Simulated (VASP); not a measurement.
# Mg₁₂CO₁₂: adsorption on a surface

Mg₁₂CO₁₂, slab, 25 atoms in the cell. PBEsol; PAW potentials Mg, O, C (PBE set).

Crystal: MgO, Fm-3m; Vacuum (Å): 16; k-point spacing in the plane (1/Å): 0.3; Face: (1 0 0); Atomic planes: 3; Dipole correction: yes; Starting cell: bulk cell relaxed first with the same functional; Adsorbate: C; Site: bridge of Mg and O; Surface cell: 2, 2; Vacuum around the gas molecule (Å): 13.

## Input

INCAR.step1:
```
PREC = Accurate
ENCUT = 725
EDIFF = 1E-6
ISMEAR = 0
SIGMA = 0.01
LREAL = F
LASPH = T
ALGO = Normal
NELM = 120
LWAVE = F
LCHARG = F
GGA = PS
IBRION = 2
NSW = 40
EDIFFG = -0.01
ISYM = 0
```

INCAR.step3:
```
PREC = Accurate
ENCUT = 725
EDIFF = 1E-7
ISMEAR = 0
SIGMA = 0.05
LREAL = Auto
LASPH = T
ALGO = Normal
NELM = 120
LWAVE = F
LCHARG = F
GGA = PS
KPAR = 4
LVHAR = T
LVACPOTAV = T
LDIPOL = T
IDIPOL = 3
DIPOL = 0.5 0.5 0.5
AMIN = 0.01
```

INCAR.step4, as INCAR.step3 but for:
```
+ ISPIN = 2
+ MAGMOM = 0 0 0 0 0 0 0 0 0 0 0 0 0 0 0 0 0 0 0 0 0 0 0 0 1
```

KPOINTS.step1:
```
Automatic mesh
0
Gamma
  1 1 1
  0 0 0
```

KPOINTS.step3:
```
Automatic mesh
0
Gamma
  4 4 1
  0 0 0
```

POSCAR.step1:
```
H4C
1.0
   14.2600000000      0.0000000000      0.0000000000
    0.0000000000     14.5600000000      0.0000000000
    0.0000000000      0.0000000000     14.8600000000
C H
1 4
Direct
    0.5000000000      0.5000000000      0.5000000000
    0.5441795231      0.5432692308      0.5423956931
    0.4558204769      0.4567307692      0.5423956931
    0.4558204769      0.5432692308      0.4576043069
    0.5441795231      0.4567307692      0.4576043069
```

POSCAR.step2:
```
H
1.0
   13.7500000000      0.0000000000      0.0000000000
    0.0000000000     14.0500000000      0.0000000000
    0.0000000000      0.0000000000     14.3500000000
H
2
Direct
    0.5000000000      0.5000000000      0.4738675958
    0.5000000000      0.5000000000      0.5261324042
```

POSCAR.step3:
```
MgO
1.0
    5.9509784546      0.0000000000      0.0000000000
    0.0000000000      5.9509784546      0.0000000000
    0.0000000000      0.0000000000     20.2079772192
Mg O
12 12
Direct
    0.1250000000      0.1250000000      0.3958832650
    0.1250000000      0.6250000000      0.3958832650
    0.6250000000      0.1250000000      0.3958832650
    0.6250000000      0.6250000000      0.3958832650
    0.3750000000      0.3750000000      0.5000000000
    0.3750000000      0.8750000000      0.5000000000
    0.8750000000      0.3750000000      0.5000000000
    0.8750000000      0.8750000000      0.5000000000
    0.6250000000      0.6250000000      0.6041167350
    0.6250000000      0.1250000000      0.6041167350
    0.1250000000      0.6250000000      0.6041167350
    0.1250000000      0.1250000000      0.6041167350
    0.3750000000      0.3750000000      0.3958832650
    0.3750000000      0.8750000000      0.3958832650
    0.8750000000      0.3750000000      0.3958832650
    0.8750000000      0.8750000000      0.3958832650
    0.6250000000      0.6250000000      0.5000000000
    0.6250000000      0.1250000000      0.5000000000
    0.1250000000      0.6250000000      0.5000000000
    0.1250000000      0.1250000000      0.5000000000
    0.8750000000      0.8750000000      0.6041167350
    0.8750000000      0.3750000000      0.6041167350
    0.3750000000      0.8750000000      0.6041167350
    0.3750000000      0.3750000000      0.6041167350
```

POSCAR.step4:
```
Mg12CO12
1.0
    5.9509784546      0.0000000000      0.0000000000
    0.0000000000      5.9509784546      0.0000000000
    0.0000000000      0.0000000000     22.1818866150
Mg O C
12 12 1
Direct
    0.1250000000      0.1250000000      0.3606546250
    0.1250000000      0.6250000000      0.3606546250
    0.6250000000      0.1250000000      0.3606546250
    0.6250000000      0.6250000000      0.3606546250
    0.3750000000      0.3750000000      0.4555062779
    0.3750000000      0.8750000000      0.4555062779
    0.8750000000      0.3750000000      0.4555062779
    0.8750000000      0.8750000000      0.4555062779
    0.6250000000      0.6250000000      0.5503579308
    0.6250000000      0.1250000000      0.5503579308
    0.1250000000      0.6250000000      0.5503579308
    0.1250000000      0.1250000000      0.5503579308
    0.3750000000      0.3750000000      0.3606546250
    0.3750000000      0.8750000000      0.3606546250
    0.8750000000      0.3750000000      0.3606546250
    0.8750000000      0.8750000000      0.3606546250
    0.6250000000      0.6250000000      0.4555062779
    0.6250000000      0.1250000000      0.4555062779
    0.1250000000      0.6250000000      0.4555062779
    0.1250000000      0.1250000000      0.4555062779
    0.8750000000      0.8750000000      0.5503579308
    0.8750000000      0.3750000000      0.5503579308
    0.3750000000      0.8750000000      0.5503579308
    0.3750000000      0.3750000000      0.5503579308
    0.7500000000      0.7500000000      0.6393453750
```

Commands (each step's output is kept before the next begins):
```
cat potpaw_PBE.64/C/POTCAR potpaw_PBE.64/H/POTCAR > POTCAR
cp INCAR.step1 INCAR
cp KPOINTS.step1 KPOINTS
cp POSCAR.step1 POSCAR
mpirun -np 4 vasp_gam > vasp.out
cat potpaw_PBE.64/H/POTCAR > POTCAR
rm WAVECAR CHG
cp POSCAR.step2 POSCAR
mpirun -np 4 vasp_gam > vasp.out
cat potpaw_PBE.64/Mg/POTCAR potpaw_PBE.64/O/POTCAR > POTCAR
rm WAVECAR CHG
cp INCAR.step3 INCAR
cp KPOINTS.step3 KPOINTS
cp POSCAR.step3 POSCAR
mpirun -np 4 vasp_std > vasp.out
cat potpaw_PBE.64/Mg/POTCAR potpaw_PBE.64/O/POTCAR potpaw_PBE.64/C/POTCAR > POTCAR
rm WAVECAR CHG
cp INCAR.step4 INCAR
cp POSCAR.step4 POSCAR
mpirun -np 4 vasp_std > vasp.out
```

## Result

- Adsorption energy (eV per adsorbate): 8.26
- Height over the top plane (Å): 1.97
- Shortest bond to the surface (Å): 2.24
- Moved sideways (Å): 0.00

Limits: C on the (100) face, one per 2×2 surface cell, energies counted from the clean slab and CH₄ less two H₂ molecules, negative if the adsorbate binds; the slab and the adsorbate keep their starting positions, so the energy isn't that of the relaxed adsorbate, and a positive one only means uphill from that reference.

VASP 6.6.1 took 3348 s on 4 cores (Intel Xeon Platinum 8488C (Sapphire Rapids)), a shared host.
